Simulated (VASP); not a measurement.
# TaAu (an interface model) in VASP: further runs

TaAu (an interface model) is run at these levels: PBEsol; tasks: single point.

Program: VASP 6.6.1. These are calculated values, not measurements. Logs are shortened: lines on timing, memory, paths and dates and some standing lists are left out, and cuts for length are marked.

## Step 1: The cell of the first run

The cell holds layers of an interface, 8 atoms: a = 2.888 Å, b = 2.888 Å, c = 24.879 Å, α = 90.00°, β = 56.27°, γ = 120.00°.

## Step 2: Single point, PBEsol

File INCAR:

```
ALGO = Normal ; EDIFF = 1E-7
ENCUT = 520 ; GGA = PS
ISIF = 2 ; ISMEAR = 0
LASPH = T ; LCHARG = F
LREAL = F ; LWAVE = F
NBANDS = 54 ; NELM = 100
PREC = Accurate ; SIGMA = 0.1
```

File KPOINTS:

```
k-points
0
Gamma
  12 12 2
```

File POSCAR:

```
TaAu
1.0
    2.8873650937     -0.0002114188     -0.0459861613
   -1.4438656410      2.5008486494      0.0000000000
   14.1149135656      8.1492491469     18.7970467659
Au Ta
4 4
Direct
    0.4580909981      0.2290454990      0.0223215958
    0.3292815767      0.1646407883      0.1475647354
    0.2059563881      0.1029781940      0.2725950260
    0.0771469667      0.0385734833      0.3978381656
   -0.0208960796     -0.0104480398      0.5186576582
    0.1704178343      0.0852089171      0.6464888760
    0.3648201305      0.1824100652      0.7736708854
    0.5561340444      0.2780670222      0.9015021032
```

Potentials or basis: VASP PAW PBE potentials, release 64 (Au, Ta_pv).

Started as:

```
> cat potpaw_PBE.64/Au/POTCAR potpaw_PBE.64/Ta_pv/POTCAR > POTCAR
> mpirun -np 1 vasp_std > vasp.out
```

OUTCAR:

```text
EDIFF = 1E-7
   ENCUT = 520
   GGA = PS
   ISIF = 2
   ISMEAR = 0
   LASPH = T
   LREAL = F
   NELM = 100
   PREC = Accurate

 ion  position               nearest neighbor table
   1  0.458  0.229  0.022-   8 2.84   8 2.84   8 2.85   2 2.91   2 2.91   2 2.92
   2  0.329  0.165  0.148-   3 2.91   3 2.91   1 2.91   1 2.91   1 2.92   3 2.92
   3  0.206  0.103  0.273-   2 2.91   2 2.91   4 2.91   4 2.91   4 2.92   2 2.92
   4  0.077  0.039  0.398-   5 2.84   5 2.84   5 2.85   3 2.91   3 2.91   3 2.92
   5  0.979  0.990  0.519-   6 2.84   6 2.84   4 2.84   4 2.84   4 2.85   6 3.51
   6  0.170  0.085  0.646-   7 2.83   7 2.83   5 2.84   5 2.84   7 3.50   5 3.51
   7  0.365  0.182  0.774-   6 2.83   6 2.83   8 2.84   8 2.84   6 3.50   8 3.51
   8  0.556  0.278  0.902-   7 2.84   7 2.84   1 2.84   1 2.84   1 2.85   7 3.51

  LATTYP: Found a base centered monoclinic cell.
 ALAT       =     5.0016972987
 B/A-ratio  =     0.5773502692
 C/A-ratio  =     3.8220906586
 COS(beta)  =    -0.0494329313

  Lattice vectors:

 A1 = (  -2.8873650937,   0.0002114188,   0.0459861613)
 A2 = (  -1.4434994527,  -2.5006372306,   0.0459861613)
 A3 = (   1.1223199264,   0.6479717115,  19.0729637337)

Analysis of symmetry for initial positions (statically):
=====================================================================
 Subroutine PRICEL returns:
 Original cell was already a primitive cell.

 Routine SETGRP: Setting up the symmetry group for a
 base centered monoclinic supercell.

 Subroutine GETGRP returns: Found  4 space group operations
 (whereof  2 operations were pure point group operations)
 out of a pool of  4 trial point group operations.

The static configuration has the point symmetry C_1h.
 The point group associated with its full space group is C_2h.

Analysis of symmetry for dynamics (positions and initial velocities):
=====================================================================
 Subroutine PRICEL returns:
 Original cell was already a primitive cell.

 Routine SETGRP: Setting up the symmetry group for a
 base centered monoclinic supercell.

 Subroutine GETGRP returns: Found  4 space group operations
 (whereof  2 operations were pure point group operations)
 out of a pool of  4 trial point group operations.

The dynamic configuration has the point symmetry C_1h.
 The point group associated with its full space group is C_2h.

 Subroutine INISYM returns: Found  4 space group operations
 (whereof  2 operations are pure point group operations),
 and found     1 'primitive' translations
[... 113 lines left out ...]
   ISIF   =      2    stress and relaxation
   ISYM   =      2    0-nonsym 1-usesym 2-fastsym
   POTIM  = 0.5000    time-step for ionic-motion
   TEBEG  =    0.0;   TEEND  =   0.0 temperature during run
   PSTRESS=    0.0 pullay stress
   NELECT =      88.0000    total number of electrons
   NUPDOWN=      -1.0000    fix difference up-down
   EMIN   =  10.00;   EMAX   =-10.00  energy-range for DOS
   EFERMI =   0.00;   METHOD = LEGACY
   ISMEAR =     0;   SIGMA  =   0.10  broadening in eV -4-tet -1-fermi 0-gaus
   EFERMI_NEDOS =   21; number of points for ismear=-14 and -15
   IALGO  =     38    algorithm
   IMIX   =      4    mixing-type and parameters
     AMIX     =   0.40;   BMIX     =  1.00
     AMIX_MAG =   1.60;   BMIX_MAG =  1.00
  volume/ion in A,a.u.               =      17.24       116.32
  Fermi-wavevector in a.u.,A,eV,Ry     =   1.409479  2.663529 27.029758  1.986631
  Thomas-Fermi vector in A             =   2.531531
   LORBIT       =      0    0 simple, 1 ext, 2 COOP (PROOUT), +10 PAW based schemes
   GGA     = PS    functional components
   LHFCALC =     F    Hartree Fock is set to
   AEXX    =    0.0000 exact exchange contribution
   IVDW    =     0    specifies the selected vdW correction
   LEPSILON=     F    determine dielectric tensor
   LRPA    =     F    only Hartree local field effects (RPA)
 non-spin polarized calculation
 Gauss-broadening in eV      SIGMA  =   0.10
  energy-cutoff  :      520.00
  volume of cell :      137.89
 maximum number of plane-waves:      3776
 NGX is ok and might be reduce to    24
   NGX = 11   NGY = 11   NGZ = 93

 number of electron      88.0000004 magnetization

 Free energy of the ion-electron system (eV)
  ---------------------------------------------------
  ext. energy  EPLUGINS =         0.00000000
  ---------------------------------------------------
  free energy    TOTEN  =       -65.79180305 eV

  energy without entropy =      -65.76705604  energy(sigma->0) =      -65.77942954

 E-fermi :   7.6852     XC(G=0): -12.8924

 val. band max:        7.6843956301   @ k =   0.1667   0.0833  -0.0000
 cond. band min:       7.6870828040   @ k =   0.1667   0.5000   0.5000
 fundamental gap:      0.0026871739
 Fermi energy:         7.6852231645

 k-point     1 :       0.0000    0.0000    0.0000
  band No.  band energies     occupation
      1     -26.8693      2.00000
      2     -26.6925      2.00000
      3     -26.2304      2.00000
      4     -25.8922      2.00000
      5     -25.8846      2.00000
      6     -25.8470      2.00000
[... 1357 lines left out ...]
     53      11.7313      0.00000
     54      12.0590      0.00000

 [... further k-points ...]

------------------------ aborting loop because EDIFF is reached ----------------------------------------

  FORCE on cell =-STRESS in cart. coord.  units (eV):
  Direction    XX          YY          ZZ          XY          YZ          ZX
  --------------------------------------------------------------------------------------
  -------------------------------------------------------------------------------------
  Total        1.3844681      5.0062601     -0.0901087     -3.1365639     -0.0098710     -0.0170989
  in kB       16.0865253     58.1691464     -1.0469988    -36.4446189     -0.1146945     -0.1986770
  external PRESSURE =      24.4028910 kB  Pullay stress =       0.0000000 kB

 VOLUME and BASIS-vectors are now :
 -----------------------------------------------------------------------------
  energy-cutoff  :      520.00
  volume of cell :      137.89
      direct lattice vectors                 reciprocal lattice vectors
     2.887365094 -0.000211419 -0.045986161     0.340914701  0.196827194 -0.341328904
    -1.443865641  2.500848649  0.000000000    -0.002688954  0.398311794 -0.170664452
    14.114913566  8.149249147 18.797046766     0.000834033  0.000481529  0.052364800

 POSITION                                       TOTAL-FORCE (eV/Angst)
 -----------------------------------------------------------------------------------
      1.30703      0.75462      0.39851         0.000050      0.000029      0.016868
      2.79590      1.61421      2.75864         0.001523      0.000879     -0.010547
      4.29364      2.47893      5.11451        -0.001523     -0.000879      0.010547
      5.78251      3.33853      7.47463        -0.000050     -0.000029     -0.016868
      8.71906      6.70118      9.70421        -0.001667     -0.000962     -0.007460
      9.49416      5.48146     12.14424        -0.000171     -0.000098     -0.008876
     11.71029      6.76094     14.52595         0.000171      0.000098      0.008876
     13.92889      8.04185     16.92000         0.001667      0.000962      0.007460
 -----------------------------------------------------------------------------------
    total drift:                               -0.000001     -0.000000      0.000001

  FREE ENERGIE OF THE ION-ELECTRON SYSTEM (eV)
  ---------------------------------------------------
  free  energy   TOTEN  =       -65.7918030454 eV

  energy  without entropy=      -65.7670560371  energy(sigma->0) =      -65.77942954
```

OSZICAR:

```text
N       E                     dE             d eps       ncg     rms          rms(c)
DAV:   1     0.801387668282E+03    0.80139E+03   -0.46916E+04  9288   0.167E+03
DAV:   2    -0.354578857001E+02   -0.83685E+03   -0.81141E+03 10152   0.458E+02
DAV:   3    -0.746058780623E+02   -0.39148E+02   -0.37490E+02 11034   0.889E+01
[... 15 lines left out ...]
DAV:  19    -0.657918356242E+02    0.13245E-05   -0.12845E-05 10472   0.149E-02    0.815E-02
DAV:  20    -0.657918062495E+02    0.29375E-04   -0.71263E-05 10994   0.333E-02    0.300E-02
DAV:  21    -0.657918029513E+02    0.32981E-05   -0.19858E-05 11338   0.164E-02    0.409E-03
DAV:  22    -0.657918030013E+02   -0.49929E-07   -0.10855E-06  9908   0.421E-03    0.148E-03
DAV:  23    -0.657918030454E+02   -0.44165E-07   -0.14068E-07  6056   0.194E-03
   1 F= -.65791803E+02 E0= -.65779430E+02  d E =-.247470E-01
```

Run time: 16 min. Hardware: 1 thread of Intel Xeon 6975P-C (Granite Rapids), shared host; peak memory 0.65 GiB.

Results:

| Property | Result |
| --- | --- |
| Free energy | -65.7918 eV |
| Pressure | 2.4 GPa |
| Largest force | 0.017 eV/Å |
| Band gap on the k mesh | zero (band 44 reaches 8.53 eV, above the bottom of band 45 at 6.87 eV) |

Forces in eV/Å, atoms in the order of the input:
```
Au   0.000  0.000  0.017
Au   0.002  0.001 -0.011
Au  -0.002 -0.001  0.011
Au   0.000  0.000 -0.017
Ta  -0.002 -0.001 -0.007
Ta   0.000  0.000 -0.009
Ta   0.000  0.000  0.009
Ta   0.002  0.001  0.007
```

Caveat: the PAW data sets were made with another functional, which shifts forces and pressure a little; spin-orbit coupling is left out, which moves the levels of the heavy elements.

## Step 3: Single point, PBEsol

This run uses another cell than the first one, of 17.35 Å³/atom, 1.006 times its volume.

File INCAR:

```
SYSTEM = TaAu
PREC = Accurate
ENCUT = 520
EDIFF = 1E-6
ISMEAR = 0
SIGMA = 0.1
LREAL = .False.
LASPH = .True.
NELM = 100
ALGO = Normal
ISIF = 2
LWAVE = .False.
LCHARG = .False.
GGA = PS
NBANDS = 54
```

File KPOINTS:

```
regular mesh
0
Gamma
  12 12 2
  0 0 0
```

File POSCAR:

```
TaAu
1.0
    2.8877312819      0.0000000000      0.0000000000
   -1.4438656410      2.5008486494      0.0000000000
   14.4233484502      8.3273241103     19.2152340505
Au Ta
4 4
Direct
    0.4933771141      0.2466885570      0.0260210205
    0.3428716930      0.1714358465      0.1487269273
    0.1923662718      0.0961831359      0.2714328341
    0.0418608507      0.0209304253      0.3941387409
    0.0418608507      0.0209304253      0.5191387409
    0.1923662718      0.0961831359      0.6464328341
    0.3428716930      0.1714358465      0.7737269273
    0.4933771141      0.2466885570      0.9010210205
```

Potentials or basis: VASP PAW PBE potentials, release 64 (Au, Ta_pv).

Started as:

```
> cat potpaw_PBE.64/Au/POTCAR potpaw_PBE.64/Ta_pv/POTCAR > POTCAR
> mpirun -np 1 vasp_std > vasp.out
```

Run time: 15 min. Hardware: 1 thread of Intel Xeon 6975P-C (Granite Rapids), shared host; peak memory 0.66 GiB.

It converged, with:

```
Free energy            : -65.5948 eV
Pressure               : 1.4 GPa
Largest force          : 0.453 eV/Å
Band gap on the k mesh : zero (band 44 reaches 8.49 eV, above the bottom of band 45 at 6.72 eV)
```

Forces in eV/Å, atoms in the order of the input:
```
Au  -0.232 -0.134 -0.366
Au  -0.012 -0.007  0.032
Au   0.012  0.007 -0.032
Au   0.232  0.134  0.366
Ta  -0.251 -0.145 -0.208
Ta  -0.007 -0.004  0.046
Ta   0.007  0.004 -0.046
Ta   0.251  0.145  0.208
```

Stress tensor (GPa, compression positive):
```
 0.15 -4.69 -1.22
-4.69  5.57 -0.70
-1.22 -0.70 -1.45
```

Levels at points of the mesh, in eV from the Fermi level:
| k point | band 40 | band 41 | band 42 | band 43 | band 44 | band 45 | band 46 | band 47 | band 48 | band 49 |
| --- | --- | --- | --- | --- | --- | --- | --- | --- | --- | --- |
| (0.00, 0.00, 0.00) | -2.24 | -1.22 | -0.93 | -0.72 | 0.08 | 0.38 | 0.66 | 0.83 | 1.06 | 1.17 |
| (0.50, 0.00, 0.00) | -0.45 | -0.32 | 0.57 | 0.58 | 0.81 | 0.88 | 0.98 | 1.21 | 1.79 | 2.23 |
| (0.00, 0.50, 0.00) | -1.55 | -0.98 | -0.19 | 0.39 | 0.52 | 0.87 | 0.96 | 1.41 | 1.69 | 2.82 |
| (0.00, 0.00, 0.50) | -2.23 | -1.15 | -0.94 | -0.65 | -0.07 | 0.38 | 0.66 | 0.83 | 1.06 | 1.17 |
| (0.50, 0.00, 0.50) | -1.12 | 0.02 | 0.58 | 0.64 | 0.66 | 0.96 | 0.96 | 1.21 | 1.78 | 2.27 |
| (0.00, 0.50, 0.50) | -1.67 | -0.68 | -0.26 | 0.15 | 0.76 | 0.83 | 0.91 | 1.41 | 1.68 | 2.81 |

Caveat: the PAW data sets were made with another functional, which shifts forces and pressure a little; spin-orbit coupling is left out, which moves the levels of the heavy elements.
